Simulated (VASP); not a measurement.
# YZn (Pm-3m) in VASP: notebook, part 2 of 2

VASP 6.6.1. Earlier steps stand in the parts before.

## 3. Relaxation of cell and atoms, PBEsol, target pressure 15 GPa, at which the enthalpy is minimised

File INCAR:

```
PREC     = Accurate       # precision mode
ENCUT    = 600            # plane-wave cutoff, eV
EDIFF    = 1E-7           # SCF threshold, eV
ISMEAR   = -1             # smearing method
SIGMA    = 0.05           # smearing width, eV
LREAL    = False          # projectors in reciprocal space
LASPH    = True           # aspherical terms in the spheres
NELM     = 80             # most SCF steps
ALGO     = Normal         # electronic algorithm
ISIF     = 3              # what is computed and relaxed
LWAVE    = False          # write WAVECAR
LCHARG   = False          # write CHGCAR
GGA      = PS             # functional
IBRION   = 2              # ionic algorithm
NSW      = 100            # ionic steps
EDIFFG   = -0.002         # ionic threshold
PSTRESS  = 150.0
```

File KPOINTS:

```
Automatic mesh
0
Gamma
  14 14 14
```

File POSCAR:

```
YZn
1.0
    3.5220722616      0.0000000000      0.0000000000
    0.0000000000      3.5220722616      0.0000000000
    0.0000000000      0.0000000000      3.5220722616
Y Zn
1 1
Direct
    0.0000000000      0.0000000000      0.0000000000
    0.5000000000      0.5000000000      0.5000000000
```

Potentials or basis: VASP PAW PBE potentials, release 64 (Y_sv, Zn).

Command:

```
> cat potpaw_PBE.64/Y_sv/POTCAR potpaw_PBE.64/Zn/POTCAR > POTCAR
> mpirun -np 1 vasp_std > vasp.out
```

OUTCAR:

```text
PREC = Accurate
   ENCUT = 600
   EDIFF = 1E-7
   ISMEAR = -1
   LREAL = False
   LASPH = True
   NELM = 80
   ISIF = 3
   GGA = PS
   IBRION = 2
   NSW = 100
   EDIFFG = -0.002
   PSTRESS = 150.0

 ion  position               nearest neighbor table
   1  0.000  0.000  0.000-   2 3.05   2 3.05   2 3.05   2 3.05   2 3.05   2 3.05   2 3.05   2 3.05

   2  0.500  0.500  0.500-   1 3.05   1 3.05   1 3.05   1 3.05   1 3.05   1 3.05   1 3.05   1 3.05

  LATTYP: Found a simple cubic cell.
 ALAT       =     3.5220722616

  Lattice vectors:

 A1 = (   3.5220722616,   0.0000000000,   0.0000000000)
 A2 = (   0.0000000000,   3.5220722616,   0.0000000000)
 A3 = (   0.0000000000,   0.0000000000,   3.5220722616)

Analysis of symmetry for initial positions (statically):
=====================================================================
 Subroutine PRICEL returns:
 Original cell was already a primitive cell.

 Routine SETGRP: Setting up the symmetry group for a
 simple cubic supercell.

 Subroutine GETGRP returns: Found 48 space group operations
 (whereof 48 operations were pure point group operations)
 out of a pool of 48 trial point group operations.

The static configuration has the point symmetry O_h .

Analysis of symmetry for dynamics (positions and initial velocities):
=====================================================================
 Subroutine PRICEL returns:
 Original cell was already a primitive cell.

 Routine SETGRP: Setting up the symmetry group for a
 simple cubic supercell.

 Subroutine GETGRP returns: Found 48 space group operations
 (whereof 48 operations were pure point group operations)
 out of a pool of 48 trial point group operations.

The dynamic configuration has the point symmetry O_h .

 Subroutine INISYM returns: Found 48 space group operations
 (whereof 48 operations are pure point group operations),
 and found     1 'primitive' translations

----------------------------------------------------------------------------------------

                                     Primitive cell

  volume of cell :      43.6913

[... 100 lines left out ...]
   NUPDOWN=      -1.0000    fix difference up-down
   EMIN   =  10.00;   EMAX   =-10.00  energy-range for DOS
   EFERMI =   0.00;   METHOD = LEGACY
   ISMEAR =    -1;   SIGMA  =   0.05  broadening in eV -4-tet -1-fermi 0-gaus
   EFERMI_NEDOS =   21; number of points for ismear=-14 and -15
   IALGO  =     38    algorithm
   IMIX   =      4    mixing-type and parameters
     AMIX     =   0.40;   BMIX     =  1.00
     AMIX_MAG =   1.60;   BMIX_MAG =  1.00
  volume/ion in A,a.u.               =      21.85       147.42
  Fermi-wavevector in a.u.,A,eV,Ry     =   1.321861  2.497955 23.773691  1.747317
  Thomas-Fermi vector in A             =   2.451584
   LORBIT       =      0    0 simple, 1 ext, 2 COOP (PROOUT), +10 PAW based schemes
   GGA     = PS    functional components
   LHFCALC =     F    Hartree Fock is set to
   AEXX    =    0.0000 exact exchange contribution
   IVDW    =     0    specifies the selected vdW correction
   LEPSILON=     F    determine dielectric tensor
   LRPA    =     F    only Hartree local field effects (RPA)
 conjugate gradient relaxation of ions
 non-spin polarized calculation
  energy-cutoff  :      600.00
  volume of cell :       43.69
 maximum number of plane-waves:      1472
   NGX = 15   NGY = 15   NGZ = 15

--------------------------------------- Ionic step        1  -------------------------------------------

 number of electron      23.0000026 magnetization

 Free energy of the ion-electron system (eV)
  ---------------------------------------------------
  ext. energy  EPLUGINS =         0.00000000
  ---------------------------------------------------
  free energy    TOTEN  =        -9.13627130 eV

  energy without entropy =       -9.11636293  energy(sigma->0) =       -9.12631712

 E-fermi :   3.2628     XC(G=0): -10.6754

 val. band max:        3.2625249656   @ k =   0.3571   0.2857   0.0714
 cond. band min:       3.2722356110   @ k =   0.1429   0.0000   0.0000
 fundamental gap:      0.0097106454
 Fermi energy:         3.2628208842

 k-point     1 :       0.0000    0.0000    0.0000
  band No.  band energies     occupation
      1     -39.2455      2.00000
      2     -19.1108      2.00000
      3     -19.1108      2.00000
      4     -19.1108      2.00000
      5      -3.9178      2.00000
      6      -3.8614      2.00000
      7      -3.8614      2.00000
      8      -3.6460      2.00000
      9      -3.6460      2.00000
     10      -3.6460      2.00000
     11       3.1981      1.56973
     12       3.1981      1.56973
     13       7.7170      0.00000
     14       7.7170      0.00000
[... 642 lines left out ...]
--------------------------------------- Ionic step        7  -------------------------------------------

 number of electron      22.9999994 magnetization

 Free energy of the ion-electron system (eV)
  ---------------------------------------------------
  ext. energy  EPLUGINS =         0.00000000
  ---------------------------------------------------
  free energy    TOTEN  =        -8.86338795 eV

  energy without entropy =       -8.84363991  energy(sigma->0) =       -8.85351393

 E-fermi :   4.2601     XC(G=0): -11.4607

 val. band max:        4.2579666605   @ k =   0.2143   0.2143   0.1429
 cond. band min:       4.2629397140   @ k =   0.2143   0.0714   0.0714
 fundamental gap:      0.0049730536
 Fermi energy:         4.2600747797

 k-point     1 :       0.0000    0.0000    0.0000
  band No.  band energies     occupation
      1     -37.7846      2.00000
      2     -17.6025      2.00000
      3     -17.6025      2.00000
      4     -17.6025      2.00000
      5      -3.5575      2.00000
      6      -3.3066      2.00000
      7      -3.3066      2.00000
      8      -2.9659      2.00000
      9      -2.9659      2.00000
     10      -2.9659      2.00000
     11       4.0553      1.96723
     12       4.0553      1.96723
     13       9.5154      0.00000
     14       9.5154      0.00000
[... 448 lines left out ...]
  energy  without entropy=       -8.8436399138  energy(sigma->0) =       -8.85351393

  enthalpy is  TOTEN    =        -5.4001118595 eV   P V=        3.4632760910

 reached required accuracy - stopping structural energy minimisation
```

Wall time 4 min (1 thread of Intel Xeon Platinum 8488C (Sapphire Rapids), shared host); peak memory 0.28 GiB.

What came out:

```yaml
Free_energy: -8.8634 eV
Relaxed_volume: 18.50 Å³/atom
Relaxed_cell: a = 3.332 Å, b = 3.332 Å, c = 3.332 Å, α = 90.00°, β = 90.00°, γ = 90.00°
Space_group_after_relaxing_to_0.1_Å: Pm-3m (No. 221)
Energy_change_on_relaxing_the_run_minimises_the_enthalpy: +136.4 meV/atom
Ionic_steps: 7
Pressure_after_relaxing: 15.0 GPa
Band_gap_on_the_k_mesh: zero (an odd number of electrons rules out a gap without spin polarisation)
```

The path:
| step | energy change (eV) | largest force (eV/Å) | pressure (GPa) | volume (Å³) |
| --- | --- | --- | --- | --- |
| 1 | 0.0000 | 0.0000 | -0.08 | 43.69 |
| 2 | 1.0632 | 0.0000 | 37.59 | 31.94 |
| 3 | 0.2607 | 0.0000 | 14.58 | 37.12 |
| 4 | 0.2721 | 0.0000 | 14.98 | 37.00 |
| 5 | 0.2841 | 0.0000 | 15.41 | 36.87 |
| 6 | 0.2626 | 0.0000 | 14.66 | 37.10 |
| 7 | 0.2729 | 0.0000 | 15.00 | 36.99 |

Final structure:
```yaml
crystal:
  lattice:
    - [3.33198, 0.00000, 0.00000]
    - [0.00000, 3.33198, 0.00000]
    - [0.00000, 0.00000, 3.33198]
  atoms:
    - { symbol: Y, position: [0.00000, 0.00000, 0.00000] }
    - { symbol: Zn, position: [0.50000, 0.50000, 0.50000] }
```

Levels at points of the mesh, in eV from the Fermi level:
| k point | band 9 | band 10 | band 11 | band 12 | band 13 | band 14 | band 15 |
| --- | --- | --- | --- | --- | --- | --- | --- |
| (0.00, 0.00, 0.00) | -7.23 | -7.23 | -0.20 | -0.20 | 5.26 | 5.26 | 5.26 |
| (0.50, 0.00, 0.00) | -7.19 | -4.06 | -3.80 | 0.25 | 1.53 | 1.53 | 5.39 |
| (0.50, 0.50, 0.00) | -7.02 | -4.45 | 0.09 | 0.09 | 0.34 | 3.34 | 3.34 |
| (0.50, 0.50, 0.50) | -7.01 | -2.53 | -2.53 | -2.53 | -0.03 | 6.69 | 6.69 |

Caveat: the cell is relaxed towards a set pressure, so the run minimises the enthalpy, not the energy; the volume moved by over 15 % at a fixed basis, so the end points are rough; the PAW data sets were made with another functional, which shifts forces and pressure a little.
